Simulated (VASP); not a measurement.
# ReB2 (P6_3/mmc) in VASP: notebook

Runs on ReB2. Level: PBEsol. Tasks: single point.

Everything below comes from runs of VASP 6.6.1. Logs are shortened: lines on timing, memory, paths and dates and some standing lists are left out, and cuts for length are marked.

**1. The cell of the first run**

It takes space group P6_3/mmc (No. 194, hexagonal). Conventional cell: a = 2.900 Å, b = 2.900 Å, c = 7.478 Å, α = 90.00°, β = 90.00°, γ = 120.00°. Re (site symmetry -6m2) has 8 B at 2.23 to 2.26 Å and 6 Re at 2.90 Å within 2.9 Å. Within 2.4 Å of B (site symmetry 3m) lie 3 B at 1.82 Å and 4 Re at 2.23 to 2.26 Å.

**2. Single point, PBEsol**

The input, INCAR:

```
  PREC = Accurate
  ENCUT = 520
  EDIFF = 1E-6
  ISMEAR = -1
  SIGMA = 0.15
  LREAL = F
  LASPH = T
  NELM = 80
  ALGO = Normal
  ISIF = 2
  LWAVE = F
  LCHARG = F
  GGA = PS
  NBANDS = 22
```

The input, KPOINTS:

```
Automatic mesh
0
Gamma
  10 10 4
```

The input, POSCAR:

```
ReB2
1.0
    2.9000000000      0.0000000000      0.0000000000
   -1.4500000000      2.5114736700      0.0000000000
    0.0000000000      0.0000000000      7.4780000000
Re B
2 4
Direct
    0.3333333300      0.6666666700      0.2500000000
    0.6666666700      0.3333333300      0.7500000000
    0.3333333300      0.6666666700      0.5480000000
    0.6666666700      0.3333333300      0.0480000000
    0.3333333300      0.6666666700      0.9520000000
    0.6666666700      0.3333333300      0.4520000000
```

Potentials or basis: VASP PAW PBE potentials, release 64 (Re, B).

Launch:

```sh
> cat potpaw_PBE.64/Re/POTCAR potpaw_PBE.64/B/POTCAR > POTCAR
> mpirun -np 1 vasp_std > vasp.out
```

OUTCAR:

```text
PREC = Accurate
   ENCUT = 520
   EDIFF = 1E-6
   ISMEAR = -1
   LREAL = F
   LASPH = T
   NELM = 80
   ISIF = 2
   GGA = PS

 ion  position               nearest neighbor table
   1  0.333  0.667  0.250-   3 2.23   5 2.23   4 2.26   6 2.26   4 2.26   6 2.26   4 2.26   6 2.26

   2  0.667  0.333  0.750-   4 2.23   6 2.23   3 2.26   5 2.26   3 2.26   5 2.26   5 2.26   3 2.26

   3  0.333  0.667  0.548-   6 1.82   6 1.82   6 1.82   1 2.23   2 2.26   2 2.26   2 2.26
   4  0.667  0.333  0.048-   5 1.82   5 1.82   5 1.82   2 2.23   1 2.26   1 2.26   1 2.26
   5  0.333  0.667  0.952-   4 1.82   4 1.82   4 1.82   1 2.23   2 2.26   2 2.26   2 2.26
   6  0.667  0.333  0.452-   3 1.82   3 1.82   3 1.82   2 2.23   1 2.26   1 2.26   1 2.26

  LATTYP: Found a hexagonal cell.
 ALAT       =     2.9000000000
 C/A-ratio  =     2.5786206897

  Lattice vectors:

 A1 = (   2.9000000000,   0.0000000000,   0.0000000000)
 A2 = (  -1.4500000000,   2.5114736700,   0.0000000000)
 A3 = (   0.0000000000,   0.0000000000,   7.4780000000)

Analysis of symmetry for initial positions (statically):
=====================================================================
 Subroutine PRICEL returns:
 Original cell was already a primitive cell.

 Routine SETGRP: Setting up the symmetry group for a
 hexagonal supercell.

 Subroutine GETGRP returns: Found 24 space group operations
 (whereof 12 operations were pure point group operations)
 out of a pool of 24 trial point group operations.

The static configuration has the point symmetry D_3d.
 The point group associated with its full space group is D_6h.

Analysis of symmetry for dynamics (positions and initial velocities):
=====================================================================
 Subroutine PRICEL returns:
 Original cell was already a primitive cell.

 Routine SETGRP: Setting up the symmetry group for a
 hexagonal supercell.

 Subroutine GETGRP returns: Found 24 space group operations
 (whereof 12 operations were pure point group operations)
 out of a pool of 24 trial point group operations.

The dynamic configuration has the point symmetry D_3d.
 The point group associated with its full space group is D_6h.

 Subroutine INISYM returns: Found 24 space group operations
 (whereof 12 operations are pure point group operations),
 and found     1 'primitive' translations

----------------------------------------------------------------------------------------

                                     Primitive cell

  volume of cell :      54.4643

  direct lattice vectors                    reciprocal lattice vectors
     2.900000000  0.000000000  0.000000000     0.344827586  0.199086300  0.000000000
    -1.450000000  2.511473670  0.000000000     0.000000000  0.398172600  0.000000000
     0.000000000  0.000000000  7.478000000     0.000000000  0.000000000  0.133725595

  length of vectors
     2.900000000  2.899999999  7.478000000     0.398172599  0.398172600  0.133725595

  position of ions in fractional coordinates (direct lattice)
     0.333333330  0.666666670  0.250000000
     0.666666670  0.333333330  0.750000000
     0.333333330  0.666666670  0.548000000
     0.666666670  0.333333330  0.048000000
     0.333333330  0.666666670  0.952000000
     0.666666670  0.333333330  0.452000000

  ion indices of the primitive-cell ions
   primitive index   ion index
                 1           1
                 2           2
                 3           3
                 4           4
                 5           5
                 6           6

----------------------------------------------------------------------------------------

 KPOINTS: Automatic mesh

Automatic generation of k-mesh.
 Grid dimensions read from file:
 generate k-points for:   10   10    4

 Generating k-lattice:

  Cartesian coordinates                     Fractional coordinates (reciprocal lattice)
     0.034482759  0.019908630  0.000000000     0.100000000  0.000000000  0.000000000
     0.000000000  0.039817260  0.000000000     0.000000000  0.100000000  0.000000000
     0.000000000  0.000000000  0.033431399     0.000000000  0.000000000  0.250000000

  Length of vectors
     0.039817260  0.039817260  0.033431399

  Shift w.r.t. Gamma in fractional coordinates (k-lattice)
     0.000000000  0.000000000  0.000000000

 Subroutine IBZKPT returns following result:
 ===========================================

 Found     42 irreducible k-points:

 Following reciprocal coordinates:
            Coordinates               Weight
  0.000000  0.000000  0.000000      1.000000
  0.100000 -0.000000  0.000000      6.000000
  0.200000 -0.000000  0.000000      6.000000
  0.300000 -0.000000  0.000000      6.000000
  0.400000 -0.000000  0.000000      6.000000
  0.500000 -0.000000  0.000000      3.000000
[... 16 lines left out ...]
  0.300000  0.100000  0.250000     24.000000
  0.400000  0.100000  0.250000     24.000000
 [... further k-points ...]
   k-points           NKPTS =     42   k-points in BZ     NKDIM =     42   number of bands    NBANDS=     22
   number of dos      NEDOS =    301   number of ions     NIONS =      6
   total plane-waves  NPLWV =  32256
   dimension x,y,z NGX =    24 NGY =   24 NGZ =   56
   dimension x,y,z NGXF=    48 NGYF=   48 NGZF=  112
   ions per type =               2   4
   NGX,Y,Z   is equivalent  to a cutoff of  13.76, 13.76, 12.45 a.u.
   NGXF,Y,Z  is equivalent  to a cutoff of  27.52, 27.52, 24.90 a.u.
 SYSTEM =  unknown system
   PREC   = accura    normal or accurate (medium, high low for compatibility)
   ISTART =      0    job   : 0-new  1-cont  2-samecut
   ICHARG =      2    charge: 1-file 2-atom 10-const
   ISPIN  =      1    spin polarized calculation?
   LNONCOLLINEAR =      F non collinear calculations
   LSORBIT =      F    spin-orbit coupling
   LASPH  =      T    aspherical Exc in radial PAW
   ENCUT  =  520.0 eV  38.22 Ry    6.18 a.u.   5.39  5.39 13.90*2*pi/ulx,y,z
   NELM   =     80;   NELMIN=  2; NELMDL= -5     # of ELM steps
   EDIFF  = 0.1E-05   stopping-criterion for ELM
   LREAL  =      F    real-space projection
   EDIFFG = 0.1E-04   stopping-criterion for IOM
   NSW    =      0    number of steps for IOM
   IBRION =     -1    ionic relax: 0-MD 1-quasi-New 2-CG
   NFREE  =      0    steps in history (QN), initial steepest desc. (CG)
   ISIF   =      2    stress and relaxation
   ISYM   =      2    0-nonsym 1-usesym 2-fastsym
   POTIM  = 0.5000    time-step for ionic-motion
   TEBEG  =    0.0;   TEEND  =   0.0 temperature during run
   PSTRESS=    0.0 pullay stress
   NELECT =      26.0000    total number of electrons
   NUPDOWN=      -1.0000    fix difference up-down
   EMIN   =  10.00;   EMAX   =-10.00  energy-range for DOS
   EFERMI =   0.00;   METHOD = LEGACY
   ISMEAR =    -1;   SIGMA  =   0.15  broadening in eV -4-tet -1-fermi 0-gaus
   EFERMI_NEDOS =   21; number of points for ismear=-14 and -15
   IALGO  =     38    algorithm
   IMIX   =      4    mixing-type and parameters
     AMIX     =   0.40;   BMIX     =  1.00
     AMIX_MAG =   1.60;   BMIX_MAG =  1.00
  volume/ion in A,a.u.               =       9.08        61.26
  Fermi-wavevector in a.u.,A,eV,Ry     =   1.279466  2.417839 22.273173  1.637032
  Thomas-Fermi vector in A             =   2.411949
   LORBIT       =      0    0 simple, 1 ext, 2 COOP (PROOUT), +10 PAW based schemes
   GGA     = PS    functional components
   LHFCALC =     F    Hartree Fock is set to
   AEXX    =    0.0000 exact exchange contribution
   IVDW    =     0    specifies the selected vdW correction
   LEPSILON=     F    determine dielectric tensor
   LRPA    =     F    only Hartree local field effects (RPA)
 non-spin polarized calculation
  energy-cutoff  :      520.00
  volume of cell :       54.46
 maximum number of plane-waves:      1504
 NGX is ok and might be reduce to    24
   NGX = 11   NGY = 11   NGZ = 27

 number of electron      25.9999999 magnetization

 Free energy of the ion-electron system (eV)
  ---------------------------------------------------
  ext. energy  EPLUGINS =         0.00000000
  ---------------------------------------------------
  free energy    TOTEN  =       -57.64031314 eV

  energy without entropy =      -57.53869592  energy(sigma->0) =      -57.58950453

 E-fermi :   7.9259     XC(G=0): -13.2127

 val. band max:        7.9074801063   @ k =   0.4000   0.1000   0.2500
 cond. band min:       7.9941296211   @ k =   0.1000  -0.0000   0.0000
 fundamental gap:      0.0866495148
 Fermi energy:         7.9258552604

 k-point     1 :       0.0000    0.0000    0.0000
  band No.  band energies     occupation
      1      -6.2588      2.00000
      2      -4.0531      2.00000
      3      -2.0589      2.00000
      4       0.9628      2.00000
      5       4.2954      2.00000
      6       4.4538      2.00000
[... 14 lines left out ...]
     21      14.6513      0.00000
     22      14.6513      0.00000

 k-point     2 :       0.1000   -0.0000    0.0000
  band No.  band energies     occupation
      1      -6.0407      2.00000
      2      -3.9285      2.00000
      3      -1.7394      2.00000
      4       1.2347      2.00000
      5       3.8949      2.00000
      6       4.1608      2.00000
[... 14 lines left out ...]
     21      14.5941      0.00000
     22      15.2770      0.00000

 k-point     3 :       0.2000   -0.0000    0.0000
  band No.  band energies     occupation
      1      -5.4118      2.00000
      2      -3.5569      2.00000
      3      -0.8832      2.00000
      4       1.8852      2.00000
      5       2.7829      2.00000
      6       3.3832      2.00000
[... 14 lines left out ...]
     21      14.6115      0.00000
     22      16.8650      0.00000

 k-point     4 :       0.3000   -0.0000    0.0000
  band No.  band energies     occupation
      1      -4.4371      2.00000
      2      -2.9453      2.00000
      3       0.1224      2.00000
      4       1.5053      2.00000
      5       1.8176      2.00000
      6       2.6207      2.00000
[... 14 lines left out ...]
     21      15.5053      0.00000
     22      16.0161      0.00000

 k-point     5 :       0.4000   -0.0000    0.0000
  band No.  band energies     occupation
      1      -3.2226      2.00000
      2      -2.1111      2.00000
      3       0.1275      2.00000
      4       0.2096      2.00000
      5       1.0068      2.00000
      6       2.4235      2.00000
[... 14 lines left out ...]
     21      14.9608      0.00000
     22      15.8164      0.00000

 k-point     6 :       0.5000   -0.0000    0.0000
  band No.  band energies     occupation
      1      -2.2928      2.00000
      2      -1.2658      2.00000
      3      -0.8166      2.00000
      4      -0.8014      2.00000
      5       1.0384      2.00000
      6       2.2989      2.00000
[... 14 lines left out ...]
     21      15.4001      0.00000
     22      15.8561      0.00000

 k-point     7 :       0.1000    0.1000    0.0000
  band No.  band energies     occupation
      1      -5.6168      2.00000
      2      -3.6802      2.00000
      3      -1.1441      2.00000
      4       1.7183      2.00000
      5       3.1509      2.00000
      6       3.7002      2.00000
[... 324 lines left out ...]
      6       2.2755      2.00000
[... 14 lines left out ...]
     21      15.4277      0.00000
     22      15.5713      0.00000

 k-point    21 :       0.1000    0.1000    0.2500
  band No.  band energies     occupation
      1      -5.4307      2.00000
      2      -4.1537      2.00000
      3      -0.5478      2.00000
      4       1.3402      2.00000
      5       3.4794      2.00000
      6       3.8340      2.00000
[... 14 lines left out ...]
     21      15.1276      0.00000
     22      16.3388      0.00000

 k-point    22 :       0.2000    0.1000    0.2500
  band No.  band energies     occupation
      1      -4.6467      2.00000
      2      -3.5514      2.00000
      3       0.2952      2.00000
      4       1.6509      2.00000
      5       2.8304      2.00000
      6       2.9546      2.00000
[... 14 lines left out ...]
     21      15.6884      0.00000
     22      16.9427      0.00000

 k-point    23 :       0.3000    0.1000    0.2500
  band No.  band energies     occupation
      1      -3.5746      2.00000
      2      -2.7263      2.00000
      3       0.6874      2.00000
      4       1.1309      2.00000
      5       1.5657      2.00000
      6       2.6145      2.00000
[... 14 lines left out ...]
     21      16.0630      0.00000
     22      16.5858      0.00000

 k-point    24 :       0.4000    0.1000    0.2500
  band No.  band energies     occupation
      1      -2.4131      2.00000
      2      -1.7796      2.00000
      3      -0.4603      2.00000
      4       0.1863      2.00000
      5       1.3758      2.00000
      6       2.3725      2.00000
[... 14 lines left out ...]
     21      15.7139      0.00000
     22      16.4018      0.00000

 [... further k-points ...]

------------------------ aborting loop because EDIFF is reached ----------------------------------------

  FORCE on cell =-STRESS in cart. coord.  units (eV):
  Direction    XX          YY          ZZ          XY          YZ          ZX
  --------------------------------------------------------------------------------------
  -------------------------------------------------------------------------------------
  Total       -0.6315445     -0.6315445     -0.4954301      0.0000000      0.0000000      0.0000000
  in kB      -18.5781493    -18.5781493    -14.5740721      0.0000000      0.0000000      0.0000000
  external PRESSURE =     -17.2434569 kB  Pullay stress =       0.0000000 kB

 VOLUME and BASIS-vectors are now :
 -----------------------------------------------------------------------------
  energy-cutoff  :      520.00
  volume of cell :       54.46
      direct lattice vectors                 reciprocal lattice vectors
     2.900000000  0.000000000  0.000000000     0.344827586  0.199086300  0.000000000
    -1.450000000  2.511473670  0.000000000     0.000000000  0.398172600  0.000000000
     0.000000000  0.000000000  7.478000000     0.000000000  0.000000000  0.133725595

 POSITION                                       TOTAL-FORCE (eV/Angst)
 -----------------------------------------------------------------------------------
     -0.00000      1.67432      1.86950        -0.000000     -0.000000      0.000000
      1.45000      0.83716      5.60850         0.000000      0.000000      0.000000
     -0.00000      1.67432      4.09794        -0.000000      0.000000      0.010191
      1.45000      0.83716      0.35894         0.000000      0.000000      0.010191
     -0.00000      1.67432      7.11906        -0.000000     -0.000000     -0.010191
      1.45000      0.83716      3.38006         0.000000      0.000000     -0.010191
 -----------------------------------------------------------------------------------
    total drift:                               -0.000000      0.000000     -0.000000

  FREE ENERGIE OF THE ION-ELECTRON SYSTEM (eV)
  ---------------------------------------------------
  free  energy   TOTEN  =       -57.6403131367 eV

  energy  without entropy=      -57.5386959192  energy(sigma->0) =      -57.58950453
```

It took 80 s on 1 thread of Intel Xeon 8259CL, shared host; peak memory 0.2 GiB.

Results:

```yaml
Free_energy: -57.6403 eV
Pressure: -1.7 GPa
Largest_force: 0.010 eV/Å
Band_gap_on_the_k_mesh: zero (bands 13 and 14 overlap by 2.97 eV)
```

Forces on the atoms (eV/Å):
```
Re   0.000  0.000  0.000
Re   0.000  0.000  0.000
B    0.000  0.000  0.010
B    0.000  0.000  0.010
B    0.000  0.000 -0.010
B    0.000  0.000 -0.010
```

Stress tensor (GPa, compression positive):
```
-1.86  0.00  0.00
 0.00 -1.86  0.00
 0.00  0.00 -1.46
```

Levels at points of the mesh, in eV from the Fermi level:
```
           k point  band 10  band 11  band 12  band 13  band 14  band 15  band 16  band 17
(0.00, 0.00, 0.00)    -2.34    -2.12    -2.12     0.18     0.18     2.42     2.42     3.98
(0.50, 0.00, 0.00)    -2.79    -1.99    -1.78    -1.02     2.61     2.80     3.82     3.88
(0.00, 0.00, 0.50)    -2.66    -1.01    -1.01    -1.01    -1.01     3.80     3.80     3.80
(0.50, 0.00, 0.50)    -3.69    -1.38    -1.38     1.86     1.86     2.99     2.99     3.70
```

Caveat: the PAW data sets were made with another functional, which shifts forces and pressure a little; spin-orbit coupling is left out, which moves the levels of the heavy elements.

**3. Single point, PBEsol**

The input, INCAR:

```
SYSTEM = ReB2
PREC = Accurate ; ENCUT = 520
EDIFF = 1E-6 ; ISMEAR = -1
SIGMA = 0.15 ; LREAL = .False.
LASPH = .True. ; NELM = 80
ALGO = Normal ; ISIF = 2
LWAVE = .False. ; LCHARG = .False.
GGA = PS ; NBANDS = 22
```

The input, KPOINTS:

```
regular mesh
0
Gamma
  10 10 4
  0 0 0
```

POSCAR is that of step 2.

Potentials or basis: VASP PAW PBE potentials, release 64 (Re, B).

Launch:

```sh
> cat potpaw_PBE.64/Re/POTCAR potpaw_PBE.64/B/POTCAR > POTCAR
> mpirun -np 1 vasp_std > vasp.out
```

Run time: 90 s. Hardware: 1 thread of Intel Xeon 8259CL, shared host; peak memory 0.2 GiB.

Results (log left out):

| Quantity | Value |
| --- | --- |
| Free energy | -57.6403 eV |
| Pressure | -1.7 GPa |
| Largest force | 0.010 eV/Å |
| Band gap on the k mesh | zero (bands 13 and 14 overlap by 2.97 eV) |

Forces in eV/Å, atoms in the order of the input:
```
Re   0.000  0.000  0.000
Re   0.000  0.000  0.000
B    0.000  0.000  0.010
B    0.000  0.000  0.010
B    0.000  0.000 -0.010
B    0.000  0.000 -0.010
```

Stress tensor (GPa, compression positive):
```
-1.86  0.00  0.00
 0.00 -1.86  0.00
 0.00  0.00 -1.46
```

Levels at points of the mesh, in eV from the Fermi level:
```csv
k point,band 11,band 12,band 13,band 14,band 15,band 16
"(0.00, 0.00, 0.00)",-2.12,-2.12,0.18,0.18,2.42,2.42
"(0.50, 0.00, 0.00)",-1.99,-1.78,-1.02,2.61,2.80,3.82
"(0.00, 0.00, 0.50)",-1.01,-1.01,-1.01,-1.01,3.80,3.80
"(0.50, 0.00, 0.50)",-1.38,-1.38,1.86,1.86,2.99,2.99
```

Caveat: the PAW data sets were made with another functional, which shifts forces and pressure a little; spin-orbit coupling is left out, which moves the levels of the heavy elements.

The gap in the log of VASP goes by the Fermi energy; the results here count the filled bands.